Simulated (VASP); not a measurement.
# A VASP study of CdGeAs2 (PBEsol): structure first, properties next

How well does PBEsol reproduce what experiment finds for CdGeAs2? The cell is relaxed first, and properties follow on it. The steps: relaxing cell and atoms (PBEsol), second relaxation, single point with fields (PBEsol), band structure (PBEsol), total and projected DOS (PBEsol), zone-centre phonons (PBEsol) and electric field gradients (PBEsol). The start is a computed cell from the Materials Project.

Method: PBEsol; plane waves and PAW (Cd, Ge_d, As), in VASP 6.6.1.

**What experiment says.**

For CdGeAs2, tetragonal chalcopyrite (undoped vertical Bridgman crystal), “Homogeneous limit of Cd(1-x)Mn(x)GeAs(2) alloy: electrical and magnetic properties” (2014, arxiv:1401.4037) gives, by high-resolution XRD, Rietveld refinement: lattice constant a (a of pure CdGeAs2) 5.9452 ± 0.0002 Å; lattice constant c (c of pure CdGeAs2) 11.2153 ± 0.0003 Å.

This is a report of a sequence of runs, with most program output left out.

### 1. The structure

Before any relaxation, the start is as follows. It takes space group I-42d (No. 122, tetragonal). Conventional cell: a = 5.978 Å, b = 5.978 Å, c = 11.329 Å, α = 90.00°, β = 90.00°, γ = 90.00°. Cd has 4 As at 2.65 Å nearest. Nearest to Ge lie 4 As at 2.45 Å. As has 2 Ge at 2.45 Å and 2 Cd at 2.65 Å nearest. Farther neighbours are not listed.

Structure file:

```
Cd Ge As
1.0
    -2.98887    2.98887    5.66430
     2.98887   -2.98887    5.66430
     2.98887    2.98887   -5.66430
Cd Ge As
2 2 4
Direct
  0.25000 0.75000 0.50000
  0.50000 0.50000 0.00000
  0.00000 0.00000 0.00000
  0.75000 0.25000 0.50000
  0.87500 0.34622 0.97122
  0.65378 0.62500 0.52878
  0.37500 0.90378 0.02878
  0.09622 0.12500 0.47122
```

### 2. Relaxing cell and atoms (PBEsol)

The start need not lie at this functional's minimum. ISIF = 3 frees volume, shape and positions, and EDIFFG sets the threshold on forces and stress at which the search stops. PBEsol restores the gradient expansion of exchange and is tuned for the cells of solids.

Input file INCAR:

```
SYSTEM = CdGeAs2
PREC = Accurate
ENCUT = 410
EDIFF = 1E-06
NELM = 100
ISMEAR = 0
SIGMA = 0.05
LREAL = .FALSE.
ALGO = Normal
GGA = PS
NBANDS = 44
LORBIT = 11
LWAVE = .FALSE.
LCHARG = .FALSE.
KPAR = 4
IBRION = 2
NSW = 60
ISIF = 3
EDIFFG = -0.01
```

Input file POSCAR:

```
CdGeAs2
1.0
   -2.9888745628      2.9888745628      5.6642966801
    2.9888745628     -2.9888745628      5.6642966801
    2.9888745628      2.9888745628     -5.6642966801
Cd Ge As
2 2 4
Direct
    0.2500000000      0.7500000000      0.5000000000
    0.5000000000      0.5000000000      0.0000000000
    0.0000000000      0.0000000000      0.0000000000
    0.7500000000      0.2500000000      0.5000000000
    0.8750000000      0.3462175700      0.9712175700
    0.6537824300      0.6250000000      0.5287824300
    0.3750000000      0.9037824300      0.0287824300
    0.0962175700      0.1250000000      0.4712175700
```

Input file KPOINTS:

```
Automatic mesh
0
Gamma
5 5 5
0 0 0
```

PAW data sets: Cd, Ge_d and As (PBE family, release 64).

Started as:

```console
mpirun -np 4 vasp_std
```

The job ended after 2 min (4 MPI ranks of AMD EPYC 9R45, shared host; peak memory 1.5 GiB; 7 min of CPU time).

The gap is read on the k-mesh alone, so it is an upper bound where the band edges lie off the mesh. The PAW data sets were made with PBE, which is usual practice but a small mismatch for other functionals. The run keeps the 8 symmetry operations of its start, so it cannot find a distortion of lower symmetry.

Step by step:

| step | energy less that of the first step (eV) | largest force (eV/Å) | pressure (GPa) | volume (Å³) |
| --- | --- | --- | --- | --- |
| 1 | 0.0000 | 0.1668 | -0.75 | 202.41 |
| 2 | -0.0097 | 0.1089 | 0.28 | 198.93 |
| 3 | -0.0099 | 0.1152 | 0.18 | 199.29 |
| 4 | -0.0123 | 0.0497 | 0.07 | 199.52 |
| 5 | -0.0128 | 0.0002 | 0.01 | 199.70 |
| 6 | -0.0128 | 0.0024 | 0.01 | 199.71 |
| 7 | -0.0129 | 0.0017 | 0.00 | 199.75 |

| conventional cell, symmetrised | before | after | change |
| --- | --- | --- | --- |
| a (Å) | 5.978 | 5.949 | -0.5 % |
| b (Å) | 5.978 | 5.949 | -0.5 % |
| c (Å) | 11.329 | 11.290 | -0.3 % |
| volume (Å³/atom) | 25.30 | 24.97 | -1.3 % |

The atoms that moved most (Å, as changes of fractional coordinates times the final cell):

| atom | dx | dy | dz | length |
| --- | --- | --- | --- | --- |
| As6 | 0.000 | -0.019 | 0.000 | 0.019 |
| As5 | 0.019 | 0.000 | 0.000 | 0.019 |
| As8 | 0.000 | 0.019 | 0.000 | 0.019 |
| As7 | -0.019 | 0.000 | 0.000 | 0.019 |

Final coordinates:

```xyz
8
Lattice="-2.9743 2.9743 5.6450 2.9743 -2.9743 5.6450 2.9743 2.9743 -5.6450" Properties=species:S:1:pos:R:3 pbc="T T T"
Cd    2.9743    0.0000    2.8225
Cd    0.0000    0.0000    5.6450
Ge    0.0000    0.0000    0.0000
Ge    0.0000    2.9743    2.8225
As    1.3352    4.4614    1.4112
As    1.4871    1.6391    4.2337
As    1.6391   -1.4871    7.0562
As    1.4871    1.3352   -1.4112
```

Numbers from this step:

```
electrons                       : 72
bands                           : 44
irreducible k-points            : 18
symmetry operations             : 8
free energy (TOTEN)             : -33.13 eV
Fermi energy                    : 2.931 eV
pressure                        : 3.20e-4 GPa
metallic                        : no
valence top at k                : 0, 0, 0
conduction bottom at k          : 0, 0, 0
least direct gap at k           : 0, 0, 0
SCF cycles over all ionic steps : 50
gap on the k-mesh               : 0.2219 eV
least direct gap on the k-mesh  : 0.2219 eV
```

It ends with a largest force of 0.002 eV/Å and a pressure of 0.00 GPa.

### 3. Second relaxation

The basis stayed that of the start cell while the cell moved. A rerun from the cell reached resets it; the error of the finite cutoff stays.

INCAR is that of step 2.

Input file POSCAR:

```
CdGeAs2
1.0
   -2.9742578741      2.9742578741      5.6449575746
    2.9742578741     -2.9742578741      5.6449575746
    2.9742578741      2.9742578741     -5.6449575746
Cd Ge As
2 2 4
Direct
    0.2500000000      0.7500000000      0.5000000000
    0.5000000000      0.5000000000      0.0000000000
    0.0000000000      0.0000000000      0.0000000000
    0.7500000000      0.2500000000      0.5000000000
    0.8750000000      0.3494556532      0.9744556532
    0.6505443468      0.6250000000      0.5255443468
    0.3750000000      0.9005443468      0.0255443468
    0.0994556532      0.1250000000      0.4744556532
```

KPOINTS is that of step 2.

Started as:

```console
mpirun -np 4 vasp_std
```

Wall time 35 s (4 MPI ranks); peak memory 1.5 GiB; 2 min of CPU time.

Little changed from the start: no atom moved by 0.005 Å and no cell edge by 0.1 %.

This step gave:

```yaml
free_energy_toten: -33.12 eV
pressure: -0.01113 GPa
scf_cycles_over_all_ionic_steps: 15
gap_on_the_k_mesh: 0.2218 eV
least_direct_gap_on_the_k_mesh: 0.2218 eV
```

It ends with a largest force of 0.002 eV/Å and a pressure of -0.01 GPa. The volume moved by under 0.01 %: the run met its threshold at the first step.

### 4. Single point with fields (PBEsol)

A single point on the relaxed cell gives a clean self-consistent state, with density, ELF and potential written out.

Edit INCAR of step 3 so:

```diff
@@ -13,7 +13,5 @@
 LWAVE = .FALSE.
-LCHARG = .FALSE.
-KPAR = 4
-IBRION = 2
-NSW = 60
-ISIF = 3
-EDIFFG = -0.01
+LCHARG = .TRUE.
+ISIF = 2
+LELF = .TRUE.
+LVHAR = .TRUE.
```

POSCAR is that of step 3.

KPOINTS is that of step 3.

Started as:

```console
mpirun -np 4 vasp_std
```

Elapsed: 30 s, on 4 MPI ranks; peak memory 0.73 GiB; 1.7 min of CPU time.

Numbers from this step:

| Quantity | Value |
| --- | --- |
| SCF cycles | 15 |

Valence electrons inside each PAW sphere by angular momentum. Sphere charges, by row:

| atom | s (e) | p (e) | d (e) | tot (e) |
| --- | --- | --- | --- | --- |
| Cd1 | 0.5 | 0.368 | 9.504 | 10.37 |
| Cd2 | 0.5 | 0.368 | 9.504 | 10.37 |
| Ge3 | 1.129 | 1.152 | 10.06 | 12.34 |
| Ge4 | 1.129 | 1.152 | 10.06 | 12.34 |
| As5 | 1.234 | 1.524 | 0.032 | 2.79 |
| As6 | 1.234 | 1.524 | 0.032 | 2.79 |
| As7 | 1.234 | 1.524 | 0.032 | 2.79 |
| As8 | 1.234 | 1.524 | 0.032 | 2.79 |

Electrostatic potential energy in the ac plane of the conventional cell at fractional y = 0.000, with atoms of Cd and Ge within 0.2 Å of it. With pseudopotentials it is smooth inside the atoms' cores, unlike the true potential.

Ten even steps from '_' (-45 eV) to '@' (4 eV), each cell a mean:
```
__..++%%@@@@@@@@@@@@@@@@@@##::__
==++%%@@@@@@@@@@@@@@@@@@@@%%##==
%%@@@@@@@@@@@@@@@@@@@@@@@@@@@@%%
@@@@@@@@@@@@%%%%##%%@@@@@@@@@@@@
@@@@@@@@@@%%++::..--##@@@@@@@@@@
@@@@@@@@@@##..______++%%@@@@@@@@
@@@@@@@@@@##::____..++%%@@@@@@@@
@@@@@@@@@@%%##====++%%@@@@@@@@@@
@@@@@@@@@@@@@@%%%%@@@@@@@@@@@@@@
%%%%@@@@@@@@@@@@@@@@@@@@@@@@%%%%
****##@@@@@@@@@@@@@@@@@@@@%%##**
****##%%@@@@@@@@@@@@@@@@@@##****
****##%%@@@@@@@@@@@@@@@@@@##****
**##%%@@@@@@@@@@@@@@@@@@@@%%####
%%@@@@@@@@@@@@@@@@@@@@@@@@@@@@%%
@@@@@@@@@@@@%%%%%%%%@@@@@@@@@@@@
@@@@@@@@@@%%##******##@@@@@@@@@@
@@@@@@@@@@##********##%%@@@@@@@@
@@@@@@@@@@##********##%%@@@@@@@@
@@@@@@@@@@%%####**##%%@@@@@@@@@@
@@@@@@@@@@@@@@%%%%@@@@@@@@@@@@@@
##%%@@@@@@@@@@@@@@@@@@@@@@@@%%%%
..--##@@@@@@@@@@@@@@@@@@@@%%++::
____++%%@@@@@@@@@@@@@@@@@@##..__
```
Columns run along a (5.9 Å; values clipped at the 3rd and 97th percentile), rows up along c (11.3 Å), edges of the conventional cell, whose origin can differ from the input's. Atoms in or near the plane, at fractional coordinates: Cd at (0.50, 0.25), Cd at (0.00, 0.50), Ge at (0.00, 0.00), Ge at (0.50, 0.75).

Valence density in the ac plane of the conventional cell at fractional y = 0.000, with atoms of Cd and Ge within 0.2 Å of it. It is the smooth field of the valence electrons, not physical close to the nuclei.

Ten steps, logarithmic in the rise over the least value, from '0' (0 e/Å³) to '9' (15 e/Å³), each cell a mean:
```
9731100000001258
5321100000011234
1111111111111111
0011112222111100
0001124675211000
0000126998410000
0000125897310000
0000112453210000
0001111111111000
2211110000011112
6531100000001246
8741000000001368
8641000000001257
5421000000001134
1110000000000111
0000011222110000
0000124665310000
0000136887410000
0000125786410000
0000113454211000
1111111111111111
2211100000001112
7521000000001246
9841000000001269
```
Columns run along a (5.9 Å), rows up along c (11.3 Å), edges of the conventional cell, whose origin can differ from the input's. Atoms in or near the plane, at fractional coordinates: Cd at (0.50, 0.25), Cd at (0.00, 0.50), Ge at (0.00, 0.00), Ge at (0.50, 0.75).

ELF in the ac plane of the conventional cell at fractional y = 0.000, with atoms of Cd and Ge within 0.2 Å of it. It is the smooth field of the valence electrons, not physical close to the nuclei.

Ten even steps from '_' (0.02) to '@' (0.58), each cell a mean:
```
--++%%%%++::..______..--##%%##--
**%%@@@@##++--....::==**@@@@%%##
**##%%@@%%##**==--++##%%@@@@%%**
::--++##@@@@%%##**%%@@@@%%**==::
__..--++%%@@%%**++##@@@@**==::__
____..::**##**----==####==..____
______..++##**----++##**--..____
__....--++######**####**==::..__
::::==**####********####**++--::
----==**##**==::::--++####++----
::----==++==::____..--++++--==::
__..==----::________..::----::__
__::==--::..__________..------__
--==------::..____....::----==--
------====--::::::::--====------
..::::--==------------====--::..
____..::----==::::------::..____
______..----::____..==--::..____
____::--------____..==----::..__
..::==**++==------==--++**++--..
--==**####++--------==**##**++==
**####**++==::....::--++**######
++####**--..________..::++####**
--==##**--..__________..++##**--
```
Columns run along a (5.9 Å), rows up along c (11.3 Å), edges of the conventional cell, whose origin can differ from the input's. Atoms in or near the plane, at fractional coordinates: Cd at (0.50, 0.25), Cd at (0.00, 0.50), Ge at (0.00, 0.00), Ge at (0.50, 0.75).

In this run the pressure is -0.01 GPa, small enough to go on.

### 5. Band structure (PBEsol)

The mesh alone shows little of the dispersion and can miss band extrema, so KPOINTS_OPT adds a path through the symmetry points after the self-consistent cycle.

Input file INCAR:

```
SYSTEM = CdGeAs2
PREC = Accurate
ENCUT = 410
EDIFF = 1E-06
NELM = 100
ISMEAR = 0
SIGMA = 0.05
LREAL = .FALSE.
ALGO = Normal
GGA = PS
NBANDS = 56
LORBIT = 11
LWAVE = .FALSE.
LCHARG = .FALSE.
KPAR = 4
```

POSCAR is that of step 4.

KPOINTS is that of step 4.

Input file KPOINTS_OPT:

```
Line mode
12
Line-mode
Reciprocal
  0.00000000   0.00000000   0.00000000 GAMMA
  0.00000000   0.00000000   0.50000000 X

  0.00000000   0.00000000   0.50000000 X
 -0.13880525   0.13880525   0.50000000 Y

 -0.13880525   0.13880525   0.50000000 Y
 -0.31940262   0.31940262   0.31940262 S

 -0.31940262   0.31940262   0.31940262 S
  0.00000000   0.00000000   0.00000000 GAMMA

  0.00000000   0.00000000   0.00000000 GAMMA
  0.50000000   0.50000000  -0.50000000 Z

  0.50000000   0.50000000  -0.50000000 Z
  0.31940262   0.68059738  -0.31940262 S1

  0.31940262   0.68059738  -0.31940262 S1
  0.00000000   0.50000000   0.00000000 N

  0.00000000   0.50000000   0.00000000 N
  0.25000000   0.25000000   0.25000000 P

  0.25000000   0.25000000   0.25000000 P
  0.50000000   0.50000000  -0.13880525 Y1

  0.50000000   0.50000000  -0.13880525 Y1
  0.50000000   0.50000000  -0.50000000 Z

  0.00000000   0.00000000   0.50000000 X
  0.25000000   0.25000000   0.25000000 P
```

Started as:

```console
mpirun -np 4 vasp_std
```

The job ended after 3.1 min (4 MPI ranks; peak memory 1.8 GiB).

Spin-orbit coupling is off here; it would split degenerate levels, and it lifts a valence top of As and Ge p states by about 0.1 eV.

Numbers from this step:

- SCF cycles: 14
- bands: 56
- pressure: -0.01515 GPa
- least gap on mesh and path: 0.04060 eV
- least direct gap on mesh and path: 0.2159 eV
- valence top at k: -0.02904, 0.02904, 0.02904
- least direct gap at k: -0.02904, 0.02904, 0.02904

Electronic bands along the path, in eV, zero at the valence-band top; v1 is the highest filled band, c1 the lowest empty one:

| point | v4 | v3 | v2 | v1 | c1 | c2 | c3 | c4 |
| --- | --- | --- | --- | --- | --- | --- | --- | --- |
| Γ | -2.27 | -0.27 | -0.18 | -0.18 | 0.04 | 1.17 | 1.59 | 2.81 |
| 0.55 of the way | -1.80 | -1.53 | -1.18 | -0.45 | 1.39 | 1.59 | 2.36 | 2.89 |
| X | -1.17 | -1.17 | -0.65 | -0.65 | 0.56 | 0.56 | 2.38 | 2.38 |
| 0.45 of the way | -1.19 | -1.19 | -0.74 | -0.74 | 0.66 | 0.66 | 2.54 | 2.54 |
| Y | -1.26 | -1.26 | -0.99 | -0.99 | 0.98 | 0.98 | 2.85 | 2.85 |
| 0.55 of the way | -1.98 | -1.79 | -1.09 | -0.71 | 1.45 | 1.61 | 2.16 | 2.79 |
| S | -2.15 | -1.88 | -1.08 | -0.58 | 1.30 | 1.89 | 1.99 | 2.66 |
| 0.45 of the way | -2.09 | -1.49 | -1.14 | -0.60 | 1.52 | 2.26 | 2.40 | 2.74 |
| Γ | -2.27 | -0.27 | -0.18 | -0.18 | 0.04 | 1.17 | 1.59 | 2.81 |
| 0.45 of the way | -2.06 | -1.76 | -0.70 | -0.70 | 1.34 | 1.48 | 1.86 | 2.36 |
| Z | -1.93 | -1.93 | -1.10 | -1.10 | 1.25 | 1.25 | 1.47 | 1.47 |
| 0.55 of the way | -2.22 | -1.50 | -1.48 | -0.90 | 1.16 | 1.65 | 1.82 | 1.98 |
| S1 | -2.15 | -1.88 | -1.08 | -0.58 | 1.30 | 1.89 | 1.99 | 2.66 |
| 0.55 of the way | -2.20 | -1.76 | -1.23 | -0.57 | 1.51 | 1.90 | 2.27 | 3.08 |
| N | -2.22 | -1.63 | -1.36 | -0.76 | 1.73 | 1.94 | 2.55 | 3.31 |
| 0.45 of the way | -1.87 | -1.44 | -1.17 | -0.89 | 1.34 | 1.74 | 2.36 | 2.99 |
| P | -1.10 | -1.10 | -1.07 | -1.07 | 1.30 | 1.30 | 1.96 | 1.96 |
| 0.45 of the way | -1.25 | -1.18 | -0.96 | -0.82 | 0.78 | 1.18 | 2.31 | 2.35 |
| Y1 | -1.26 | -1.26 | -0.99 | -0.99 | 0.98 | 0.98 | 2.85 | 2.85 |
| 0.45 of the way | -1.67 | -1.67 | -1.21 | -1.21 | 1.51 | 1.51 | 2.17 | 2.17 |
| Z | -1.93 | -1.93 | -1.10 | -1.10 | 1.25 | 1.25 | 1.47 | 1.47 |
| jump to X | -1.17 | -1.17 | -0.65 | -0.65 | 0.56 | 0.56 | 2.38 | 2.38 |
| 0.45 of the way | -1.16 | -1.16 | -0.84 | -0.84 | 0.86 | 0.86 | 2.25 | 2.25 |
| P | -1.10 | -1.10 | -1.07 | -1.07 | 1.30 | 1.30 | 1.96 | 1.96 |

Of the projections kept (Cd, Ge, As), the largest for each band there; the rest of the weight can lie on other orbitals:

| point | v4 | v3 | v2 | v1 | c1 | c2 | c3 | c4 |
| --- | --- | --- | --- | --- | --- | --- | --- | --- |
| Γ | As 0.65 | As 0.51 | As 0.73 | As 0.73 | As 0.76 | Ge 0.43 | As 0.42 | Ge 0.64 |
| X | As 0.67 | As 0.67 | As 0.72 | As 0.72 | As 0.47 | As 0.47 | As 0.40 | As 0.40 |
| Y | As 0.66 | As 0.66 | As 0.66 | As 0.66 | As 0.53 | As 0.53 | Ge 0.41 | Ge 0.41 |
| S | As 0.62 | As 0.70 | As 0.64 | As 0.73 | As 0.50 | As 0.56 | As 0.49 | As 0.40 |
| Γ | As 0.65 | As 0.51 | As 0.73 | As 0.73 | As 0.76 | Ge 0.43 | As 0.42 | Ge 0.64 |
| Z | As 0.60 | As 0.60 | As 0.74 | As 0.74 | As 0.51 | As 0.51 | As 0.40 | As 0.40 |

The path lowers the gap by 0.18 eV against the mesh alone, so a band edge lies off the mesh.

### 6. Total and projected DOS (PBEsol)

Here the states are counted by energy and projected on the atoms. The mesh is finer than in the run before.

Edit INCAR of step 5 so:

```diff
@@ -5,3 +5,3 @@
 NELM = 100
-ISMEAR = 0
+ISMEAR = -5
 SIGMA = 0.05
@@ -15 +15,2 @@
 KPAR = 4
+NEDOS = 2001
```

POSCAR is that of step 5.

Input file KPOINTS:

```
Automatic mesh
0
Gamma
8 8 8
0 0 0
```

Started as:

```console
mpirun -np 4 vasp_std
```

Run time: 1.7 min. Hardware: 4 MPI ranks; peak memory 2.3 GiB.

This step gave:

```
irreducible k-points           : 59
free energy (TOTEN)            : -33.13 eV
Fermi energy                   : 2.908 eV
pressure                       : -0.03811 GPa
valence top at k               : 0.125, 0, 0
least direct gap at k          : 0, 0, 0
gap on the k-mesh              : 0.1363 eV
least direct gap on the k-mesh : 0.2225 eV
```

The density of states has structure finer than the step of the table below, so its rows give means over 0.5 eV, whole bins alone (the curve runs from -12.0 to 3.05 eV). Peaks (eV: height): total -10.82: 19.8, -8.59: 15.2, -8.36: 48.8, -8.20: 64.1; As p -3.27: 1.95, -1.50: 1.98, -0.96: 1.76, -0.57: 2.48; Ge p -3.89: 0.742, -3.66: 0.876, -3.27: 1.25, 2.51: 1.14; Cd s -10.90: 0.289, -4.27: 0.879, -3.27: 0.393, 2.51: 0.456; As s -11.59: 1.65, -10.82: 10.7.

States under -12.0 eV and over 3.0 eV are left out. The density of states by energy, zero at the valence-band top; means over each step; values in states/eV/cell:

| energy (eV) | total | As p | Ge p | Cd s | As s | Ge s | Cd d |
| --- | --- | --- | --- | --- | --- | --- | --- |
| -11.5 | 2.54 | 0.0257 | 0.0401 | 0.0128 | 1.09 | 0.377 | 0.107 |
| -11.0 | 7.63 | 0.00700 | 0.244 | 0.103 | 4.09 | 0.0516 | 0.576 |
| -10.5 | 0.850 | 2.5e-4 | 0.0277 | 0.00248 | 0.458 | 2.9e-4 | 0.0902 |
| -10.0 | 0 | 0 | 0 | 0 | 0 | 0 | 0 |
| -9.5 | 7.4e-4 | 6.3e-5 | 0 | 0 | 1.2e-5 | 3.4e-4 | 8.7e-5 |
| -9.0 | 1.14 | 0.0759 | 0.00400 | 6.9e-4 | 0.0367 | 0.335 | 0.410 |
| -8.5 | 20.7 | 0.397 | 0.0246 | 0.0136 | 0.136 | 0.772 | 17.4 |
| -8.0 | 18.3 | 0.121 | 0.0674 | 0.0234 | 0.325 | 0.121 | 16.4 |
| -7.5 | 3.20 | 0.161 | 0.0873 | 0.0188 | 0.421 | 0.495 | 1.30 |
| -7.0 | 1.03 | 0.0792 | 0.0332 | 0.0190 | 0.153 | 0.224 | 0.210 |
| -6.5 | 2.84 | 0.256 | 0.0853 | 0.115 | 0.418 | 0.677 | 0.353 |
| -6.0 | 0.614 | 0.0512 | 0.0199 | 0.0157 | 0.105 | 0.150 | 0.0850 |
| -5.5 | 0 | 0 | 0 | 0 | 0 | 0 | 0 |
| -5.0 | 0.859 | 0.167 | 0.0651 | 0.127 | 0.0117 | 0.00393 | 0.0139 |
| -4.5 | 3.46 | 0.696 | 0.260 | 0.504 | 0.0674 | 0.0170 | 0.0648 |
| -4.0 | 4.00 | 0.876 | 0.498 | 0.316 | 0.0875 | 0.0353 | 0.0777 |
| -3.5 | 4.87 | 1.18 | 0.777 | 0.207 | 0.0682 | 0.0326 | 0.0815 |
| -3.0 | 4.82 | 1.23 | 0.718 | 0.172 | 0.0686 | 0.0216 | 0.0920 |
| -2.5 | 4.66 | 1.21 | 0.551 | 0.110 | 0.136 | 0.0631 | 0.124 |
| -2.0 | 4.27 | 1.22 | 0.436 | 0.0620 | 0.0818 | 0.0392 | 0.107 |
| -1.5 | 4.67 | 1.43 | 0.267 | 0.0679 | 0.0849 | 0.0397 | 0.115 |
| -1.0 | 4.07 | 1.36 | 0.212 | 0.0378 | 0.0528 | 0.0238 | 0.128 |
| -0.5 | 3.89 | 1.44 | 0.140 | 0.0136 | 0.0220 | 0.0143 | 0.143 |
| 0.0 | 0.343 | 0.137 | 0.0148 | 4.1e-4 | 0.00123 | 6.7e-4 | 0.0143 |
| 0.5 | 0.0231 | 0.00621 | 6.8e-4 | 0.00113 | 0.00212 | 0.00202 | 4.4e-4 |
| 1.0 | 1.29 | 0.278 | 0.0416 | 0.0490 | 0.108 | 0.159 | 0.0188 |
| 1.5 | 4.95 | 1.05 | 0.213 | 0.0654 | 0.249 | 0.558 | 0.0955 |
| 2.0 | 3.15 | 0.444 | 0.294 | 0.0701 | 0.173 | 0.207 | 0.0531 |
| 2.5 | 4.91 | 0.425 | 0.698 | 0.293 | 0.343 | 0.0768 | 0.0534 |

The gap on this mesh is 0.14 eV, over the 0.04 eV of the band run, since this mesh misses a band edge. In the top eV of the valence band the largest shares in the PAW spheres are As p 36 %. The rest lies in smaller channels or between the spheres.

(Part 1 of 2 ends here.)

[Lines on the potential files, build, host, timing and source positions are cut from VASP's logs without a mark.]

[Logs are printed without paths, hosts, clocks, repeated set-up lines and the standing remarks that a program may print on its own settings, such as how far it seeks lower states.]

[Hosts, paths, dates, database ids (printed as entryN), source tags and the programs' standing remarks are cut or masked in the printed files.]

[A measured line is paired with the nearest computed mode of its activity, which favours agreement.]

[In band tables of VASP the shares of atoms and orbitals are scaled to a sum of 1 inside the atoms' spheres.]
